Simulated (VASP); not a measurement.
# BN: convergence, response to an epitaxial strain

BN, P6_3mc (no. 186), 4 atoms in the cell. PBE, relaxations at fixed in-plane lattice; PAW potentials N, B (PBE set). VASP 6.6.1.

Wanted: D ln c / d ln a, c relaxed at each in-plane lattice within 0.03 d ln c / d ln a; biaxial modulus within 3 %.

The series start from Cutoff ENCUT (eV): 550; k mesh: 8 × 8 × 4; EDIFFG: -0.01; Largest in-plane strain: 0.02. Each series keeps the choices made before it.

## Cutoff ENCUT (eV)

| Cutoff ENCUT (eV) | D ln c / d ln a, c relaxed at each in-plane lattice (d ln c / d ln a) | Biaxial modulus (GPa) | SCF iterations | Time (s) |
|---|---|---|---|---|
| 350 | -0.112 | 1171 | 27 | 16 |
| 400 | -0.105 | 1086 | 27 | 24 |
| 450 | -0.106 | 1059 | 26 | 23 |
| 500 | -0.110 | 1055 | 26 | 24 |
| 550 | -0.111 | 1055 | 26 | 21 |
| 600 | -0.111 | 1056 | 26 | 29 |
| 700 (reference) | -0.111 | 1056 | 26 | 31 |

## k mesh

| k mesh | D ln c / d ln a, c relaxed at each in-plane lattice (d ln c / d ln a) | Biaxial modulus (GPa) | SCF iterations | Time (s) |
|---|---|---|---|---|
| 4 × 4 × 2 | -0.085 | 1078 | 26 | 14 |
| 6 × 6 × 3 | -0.104 | 1059 | 26 | 17 |
| 8 × 8 × 4 | -0.106 | 1059 | 26 | 23 |
| 10 × 10 × 5 | -0.107 | 1059 | 26 | 25 |
| 13 × 13 × 7 (reference) | -0.107 | 1059 | 26 | 38 |

## EDIFFG

| EDIFFG | D ln c / d ln a, c relaxed at each in-plane lattice (d ln c / d ln a) | Biaxial modulus (GPa) | SCF iterations | Time (s) |
|---|---|---|---|---|
| -0.05 | -0.083 | 1061 | 26 | 13 |
| -0.02 | -0.104 | 1059 | 26 | 15 |
| -0.01 | -0.104 | 1059 | 26 | 17 |
| -0.005 (reference) | -0.107 | 1059 | 26 | 16 |

## Largest in-plane strain

| Largest in-plane strain | D ln c / d ln a, c relaxed at each in-plane lattice (d ln c / d ln a) | Biaxial modulus (GPa) | SCF iterations | Time (s) |
|---|---|---|---|---|
| 0.02 | -0.104 | 1059 | 26 | 15 |
| 0.01 | -0.095 | 1057 | 26 | 14 |
| 0.03 | -0.104 | 1065 | 27 | 16 |

## Question

For each series: choose the loosest value from which every tighter one stays within half of the tolerance; for a choice without an order, such as the algorithm, keep the first row unless others stay within half of the tolerance and are at least 30 % faster, and then take the fastest.

## Answer

- Cutoff ENCUT (eV): 450
- k mesh: 6 × 6 × 3
- EDIFFG: -0.02
- Largest in-plane strain: 0.02

## All choices together

| Input | D ln c / d ln a, c relaxed at each in-plane lattice (d ln c / d ln a) | Biaxial modulus (GPa) | Time (s) |
|---|---|---|---|
| only the atoms relax, so c stays (naive) | 0.000 | 1061 | 19 |
| chosen settings | -0.104 | 1059 | 15 |
| reference settings throughout | -0.115 | 1056 | 50 |

The tolerance is met.

## The input

INCAR.step1:
```
SYSTEM = BN
PREC = Accurate
ENCUT = 450
EDIFF = 1E-7
ISMEAR = 0
SIGMA = 0.05
LREAL = .False.
LASPH = .True.
NELM = 100
ALGO = Normal
LWAVE = .False.
LCHARG = .False.
IBRION = 2
NSW = 40
ISIF = 3
EDIFFG = -0.01
POTIM = 0.5
KPAR = 4
```

INCAR.step2, as INCAR.step1 but for:
```
- EDIFFG = -0.01
+ EDIFFG = -0.02
+ LATTICE_CONSTRAINTS = .FALSE. .FALSE. .TRUE.
```

KPOINTS:
```
Automatic mesh
0
Gamma
  6 6 3
  0 0 0
```

POSCAR.step1:
```
BN
1.0
    2.5539396000      0.0000000000      0.0000000000
   -1.2769698000      2.2117765700      0.0000000000
    0.0000000000      0.0000000000      4.2268550000
N B
2 2
Direct
    0.3333333300      0.6666666700      0.1252760000
    0.6666666700      0.3333333300      0.6252760000
    0.3333333300      0.6666666700      0.4997240000
    0.6666666700      0.3333333300      0.9997240000
```

POSCAR.step2:
```
BN
1.0
    2.5522913091      0.0000000000      0.0000000000
   -1.2761456546      2.2103491082      0.0000000000
    0.0000000000      0.0000000000      4.2213115807
N B
2 2
Direct
    0.3333333300      0.6666666700      0.1251847645
    0.6666666700      0.3333333300      0.6251847645
    0.3333333300      0.6666666700      0.4998152355
    0.6666666700      0.3333333300      0.9998152355
```

POSCAR.step3:
```
BN
1.0
    2.5012454829      0.0000000000      0.0000000000
   -1.2506227415      2.1661421261      0.0000000000
    0.0000000000      0.0000000000      4.2213115807
N B
2 2
Direct
    0.3333333300      0.6666666700      0.1251847645
    0.6666666700      0.3333333300      0.6251847645
    0.3333333300      0.6666666700      0.4998152355
    0.6666666700      0.3333333300      0.9998152355
```

POSCAR.step4:
```
BN
1.0
    2.5267683960      0.0000000000      0.0000000000
   -1.2633841980      2.1882456171      0.0000000000
    0.0000000000      0.0000000000      4.2213115807
N B
2 2
Direct
    0.3333333300      0.6666666700      0.1251847645
    0.6666666700      0.3333333300      0.6251847645
    0.3333333300      0.6666666700      0.4998152355
    0.6666666700      0.3333333300      0.9998152355
```

POSCAR.step5:
```
BN
1.0
    2.5778142222      0.0000000000      0.0000000000
   -1.2889071111      2.2324525993      0.0000000000
    0.0000000000      0.0000000000      4.2213115807
N B
2 2
Direct
    0.3333333300      0.6666666700      0.1251847645
    0.6666666700      0.3333333300      0.6251847645
    0.3333333300      0.6666666700      0.4998152355
    0.6666666700      0.3333333300      0.9998152355
```

POSCAR.step6:
```
BN
1.0
    2.6033371353      0.0000000000      0.0000000000
   -1.3016685676      2.2545560904      0.0000000000
    0.0000000000      0.0000000000      4.2213115807
N B
2 2
Direct
    0.3333333300      0.6666666700      0.1251847645
    0.6666666700      0.3333333300      0.6251847645
    0.3333333300      0.6666666700      0.4998152355
    0.6666666700      0.3333333300      0.9998152355
```

Commands:
```
cat potpaw_PBE.64/N/POTCAR potpaw_PBE.64/B/POTCAR > POTCAR
cp INCAR.step1 INCAR
cp POSCAR.step1 POSCAR
mpirun -np 4 vasp_std > vasp.out
# POSCAR: the relaxed cell with a and b scaled by 1
cp INCAR.step2 INCAR
cp POSCAR.step2 POSCAR
mpirun -np 4 vasp_std > vasp.out
# POSCAR: the relaxed cell with a and b scaled by 0.98
cp POSCAR.step3 POSCAR
mpirun -np 4 vasp_std > vasp.out
# POSCAR: the relaxed cell with a and b scaled by 0.99
cp POSCAR.step4 POSCAR
mpirun -np 4 vasp_std > vasp.out
# POSCAR: the relaxed cell with a and b scaled by 1.01
cp POSCAR.step5 POSCAR
mpirun -np 4 vasp_std > vasp.out
# POSCAR: the relaxed cell with a and b scaled by 1.02
cp POSCAR.step6 POSCAR
mpirun -np 4 vasp_std > vasp.out
```

The chosen input took VASP 6.6.1 15 s on 4 cores (Intel Xeon 6975P-C (Granite Rapids)), a shared host.

## An input that fails: the whole cell relaxes, so the strain is gone

It ends without a complaint, but against the starting run it is off by 0.105 d ln c / d ln a in the d ln c / d ln a, c relaxed at each in-plane lattice, 99 % in the biaxial modulus.

Changed tags against the starting input:
```
- LATTICE_CONSTRAINTS = .FALSE. .FALSE. .TRUE.
```
